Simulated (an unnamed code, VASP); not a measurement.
# Te2Mo: VASP beside the unnamed code, part 2 of 2

Aim: how closely do two programs agree when they are given the same cell, functional and k mesh? Of the first pair: The structure shown is the start of the unnamed-code relaxation below; VASP solves that cell, so the two are compared at the walk's first step.

VASP 6.6.1 and the unnamed code.

So far: The starting structure; the unnamed code: relaxation, PBE; VASP: single point, PBE, start cell, pair 1.

**3. VASP: single point, PBE, start cell, pair 1 (continued)**

Level of this step: PBE, no spin polarisation; plane waves and PAW (Te, Mo_sv) (VASP).

Numbers of over 12 decimals in the logs are rounded to 6 here.

OUTCAR, selected parts (step 3):

```text
ion  position               nearest neighbor table
   1  1.000  0.000  0.375-   3 2.68   3 2.68   3 2.68   2 3.53
   2  1.000  0.000  0.260-   3 2.68   3 2.68   3 2.68   1 3.53
   3  0.667  0.333  0.317-   2 2.68   1 2.68   2 2.68   1 2.68   2 2.68   1 2.68

  LATTYP: Found a hexagonal cell.
 ALAT       =     3.5020650000
 C/A-ratio  =     8.8105823279

 Subroutine GETGRP returns: Found 12 space group operations
 (whereof  6 operations were pure point group operations)

The static configuration has the point symmetry C_3v.
 The point group associated with its full space group is D_3h.

 Found     12 irreducible k-points:

   k-points           NKPTS =     12   k-points in BZ     NKDIM =     12   number of bands    NBANDS=     19

   dimension x,y,z NGX =    24 NGY =   24 NGZ =  210
   dimension x,y,z NGXF=    48 NGYF=   48 NGZF=  420

   ENCUT  =  400.0 eV  29.40 Ry    5.42 a.u.   5.71  5.71 50.32*2*pi/ulx,y,z

   NELECT =      26.0000    total number of electrons

 k-points in reciprocal lattice and weights: Automatic mesh
   0.00000000  0.00000000  0.00000000       0.012
   0.11111111 -0.00000000  0.00000000       0.074
   0.22222222 -0.00000000  0.00000000       0.074
   0.33333333 -0.00000000  0.00000000       0.074
   0.44444444 -0.00000000  0.00000000       0.074
   0.11111111  0.11111111  0.00000000       0.074
   0.22222222  0.11111111  0.00000000       0.148
   0.33333333  0.11111111  0.00000000       0.148
   0.44444444  0.11111111  0.00000000       0.074
   0.22222222  0.22222222  0.00000000       0.074
   0.33333333  0.22222222  0.00000000       0.148
   0.33333333  0.33333333  0.00000000       0.025

 dipolmoment           0.000000      0.000000      0.000002 electrons x Angstroem

 average (electrostatic) potential at core
       1 -96.0891       2 -96.0891       3 -83.3038

 E-fermi :  -1.4350

 k-point     1 :       0.0000    0.0000    0.0000
  band No.  band energies     occupation
    ...
      9      -3.7732      2.00000
     10      -3.6684      2.00000
     11      -2.9207      2.00000
     12      -2.9207      2.00000
     13      -2.4323      2.00000
     14       1.2994      0.00000
     15       1.2994      0.00000
     16       1.6505      0.00000
     17       1.6505      0.00000
     18       2.2948      0.00000
    ...

 k-point     2 :       0.1111   -0.0000    0.0000
  band No.  band energies     occupation
    ...
      9      -4.0481      2.00000
     10      -3.6244      2.00000
     11      -3.1468      2.00000
     12      -2.7300      2.00000
     13      -2.4567      2.00000
     14       0.6817      0.00000
     15       0.7467      0.00000
     16       1.2683      0.00000
     17       1.4536      0.00000
     18       2.5542      0.00000
    ...

 k-point     3 :       0.2222   -0.0000    0.0000
  band No.  band energies     occupation
    ...
      9      -4.7796      2.00000
     10      -3.6341      2.00000
     11      -3.2212      2.00000
     12      -2.9290      2.00000
     13      -2.6892      2.00000
     14      -0.2402      0.00000
     15       0.3356      0.00000
     16       0.5216      0.00000
     17       1.7282      0.00000
     18       3.0656      0.00000
    ...

  Total        2.2415680      2.2415676      3.2458605      0.0000004      0.0000000      0.0000000
  in kB       10.9585900     10.9585881     15.8683808      0.0000018      0.0000000      0.0000000
  external PRESSURE =      12.5951863 kB  Pullay stress =       0.0000000 kB

  energy-cutoff  :      400.00
  volume of cell :      327.72
      direct lattice vectors                 reciprocal lattice vectors
     3.502065000  0.000000000  0.000000000     0.285545814  0.164859919  0.000000000
    -1.751032000  3.032877000  0.000000000     0.000000000  0.329719933  0.000000000
     0.000000000  0.000000000 30.855232000     0.000000000  0.000000000  0.032409414

 POSITION                                       TOTAL-FORCE (eV/Angst)
 -----------------------------------------------------------------------------------
      3.50206      0.00000     11.55709        -0.000000      0.000000      0.952210
      3.50206      0.00000      8.02948        -0.000000      0.000000     -0.952210
      1.75103      1.01096      9.79329         0.000000     -0.000000      0.000000
 -----------------------------------------------------------------------------------
    total drift:                                0.001632     -0.000002     -0.000022

  FREE ENERGIE OF THE ION-ELECTRON SYSTEM (eV)
  ---------------------------------------------------
  free  energy   TOTEN  =       -17.9470169618 eV

  energy  without entropy=      -17.9470161310  energy(sigma->0) =      -17.94701655

 vacuum level on the upper side and lower side of the slab         2.947         2.947

 total charge
# of ion       s       p       d       tot
------------------------------------------
    1        1.384   2.003   0.067   3.454
    2        1.384   2.003   0.067   3.454
    3        2.263   6.161   4.042  12.466
--------------------------------------------------
tot          5.030  10.167   4.176  19.373

[... 3 further parts left out ...]
```

**4. Side by side**

Known differences besides the potentials themselves: the unnamed code cuts the interaction across the vacuum, VASP repeats the sheet with a dipole correction (LDIPOL); the data sets hold 46 valence electrons in the unnamed code (on its default PAW (the set named soft_2) files) and 26 in VASP; the cutoff is 420 eV in the unnamed code and 400 eV in VASP. Total energies have different zeros and are not compared.

Forces (eV/Å; atoms numbered as in POSCAR):

| atom | unnamed code x, y, z | VASP x, y, z |
| --- | --- | --- |
| Te1 | 0.000, 0.000, 0.934 | 0.000, 0.000, 0.952 |
| Te2 | 0.000, 0.000, -0.934 | 0.000, 0.000, -0.952 |
| Mo3 | 0.000, 0.000, 0.000 | 0.000, 0.000, 0.000 |

The forces differ by 8.6 meV/Å r.m.s., which is 1.9 % of the r.m.s. force of 0.449 eV/Å (both taken over all components). Where the cell holds vacuum, a pressure given here is an average over it and none of the material.

**5. The unnamed code: relaxation, PBE**

This run makes the geometry at which the two programs are then compared.

The structure compared here is the end of the unnamed-code relaxation.

This is the run of step 2 again, met here at its other cell.

**6. VASP: single point, PBE, relaxed cell, pair 2**

The same cell, functional, mesh and smearing now go to VASP, with its own data sets.

Contents of INCAR:

```
SYSTEM = Te2Mo
PREC = Accurate
ENCUT = 400
EDIFF = 1E-06
NELM = 120
ISMEAR = -1
SIGMA = 0.05
LREAL = .FALSE.
ALGO = Normal
GGA = PE
NBANDS = 19
LASPH = .TRUE.
LORBIT = 11
LWAVE = .FALSE.
LCHARG = .FALSE.
ISIF = 2
LDIPOL = .TRUE.
IDIPOL = 3
DIPOL = 0.5 0.5 0.317
LVHAR = .TRUE.
GGA_COMPAT = .FALSE.
EFERMI = MIDGAP
NELMDL = -8
KPAR = 2
```

Contents of POSCAR:

```
Te2Mo
1.0
    3.5554659682     -0.0000000029      0.0000000000
   -1.7777329816      3.0791238522      0.0000000000
    0.0000000000      0.0000000000     30.8552318780
Te Mo
2 1
Direct
    0.0000000000      1.0000000000      0.3759729829
    0.0000000000      1.0000000000      0.2588163992
    0.6666666667      0.3333333333      0.3173946911
```

Contents of KPOINTS:

```
Automatic mesh
0
Gamma
9 9 1
0 0 0
```

Potentials, in the order of the species: Te and Mo_sv (PBE family, release 64).

Command:

```bash
$ mpirun -np 2 vasp_std
```

Output:

```text
[... set-up lines as in an earlier step ...]
 entering main loop
       N       E                     dE             d eps       ncg     rms          rms(c)
DAV:   1     0.118113204617E+03    0.11811E+03   -0.11078E+04   648   0.811E+02
DAV:   2    -0.901057218154E+01   -0.12712E+03   -0.12448E+03   661   0.174E+02
DAV:   3    -0.185018111017E+02   -0.94912E+01   -0.94270E+01   632   0.432E+01
DAV:   4    -0.187024809463E+02   -0.20067E+00   -0.19991E+00   645   0.654E+00
[...]
DAV:  23    -0.180226800340E+02   -0.72170E-05   -0.17956E-07   417   0.101E-03    0.281E-04
DAV:  24    -0.180226828737E+02   -0.28397E-05   -0.43542E-08   354   0.570E-04    0.205E-04
DAV:  25    -0.180226837816E+02   -0.90787E-06   -0.10503E-08   324   0.309E-04
   1 F= -.18022684E+02 E0= -.18022683E+02  d E =-.146359E-05
```

Hardware: 2 MPI ranks of Intel Xeon Platinum 8488C (Sapphire Rapids), shared host.

OUTCAR, selected parts (step 6):

```text
  Total       -0.1051166     -0.1051166     -0.0426474      0.0000000      0.0000000      0.0000000
  in kB       -0.4985736     -0.4985736     -0.2022791      0.0000000      0.0000000      0.0000000
  external PRESSURE =      -0.3998088 kB  Pullay stress =       0.0000000 kB

 POSITION                                       TOTAL-FORCE (eV/Angst)
 -----------------------------------------------------------------------------------
      0.00000      0.00000     11.60073        -0.000000     -0.000000      0.018441
      0.00000      0.00000      7.98584        -0.000000     -0.000000     -0.018441
      1.77773      1.02637      9.79329         0.000000      0.000000      0.000000
 -----------------------------------------------------------------------------------
    total drift:                               -0.000000      0.000000      0.000005

  FREE ENERGIE OF THE ION-ELECTRON SYSTEM (eV)
  ---------------------------------------------------
  free  energy   TOTEN  =       -18.0226837816 eV

  energy  without entropy=      -18.0226823180  energy(sigma->0) =      -18.02268305

[... 1 part as in an earlier step ...]

[... 2 further parts left out ...]
[key lines of the parts left out:]
E-fermi :  -1.4871
```

**7. Differences**

What differs besides the data sets and the points named for the pairs above, as far as they apply: the data sets hold 46 valence electrons in the unnamed code (on its default PAW (the set named soft_2) files) and 26 in VASP. Total energies have different zeros and are not compared.

Compared:

| quantity | unnamed code | VASP | difference |
| --- | --- | --- | --- |
| gap on the k mesh (eV) | 1.077 | 1.076 | +0.001 |

The largest component of a force difference here is 14 meV/Å. A gap on the mesh is an upper bound, since the band edges may lie between its points. Where the cell holds vacuum, a pressure given here is an average over it and none of the material.

**8. Summary of results**

| Quantity | Value |
| --- | --- |
| r.m.s. force difference (single point, PBE, start cell, pair 1) | 1.9 % of the r.m.s. force |
| difference in gap on the k mesh (single point, PBE, relaxed cell, pair 2) | 9.3e-4 eV |
| r.m.s. force difference (single point, PBE, relaxed cell, pair 2) | 6.6 meV/Å |

**Reading.** The r.m.s. force difference is 1.9 % of the r.m.s. force (single point, PBE, start cell, pair 1), within the 3 % picked in this series as the mark of a large difference. The data sets hold unlike numbers of valence electrons (46 in the unnamed code and 26 in VASP), so part of the differences may come from the potentials. How closely two codes agree says nothing of how well the functional describes the real material.

[Lines on the potential files, build, host, timing and source positions are cut from VASP's logs without a mark.]

[Logs are printed without paths, hosts, clocks, repeated set-up lines and the standing remarks that a program may print on its own settings, such as how far it seeks lower states.]

[Hosts, paths, dates, database ids (printed as entryN), source tags and the programs' standing remarks are cut or masked in the printed files.]

[VASP runs that did not converge can be left out without a line of their own.]
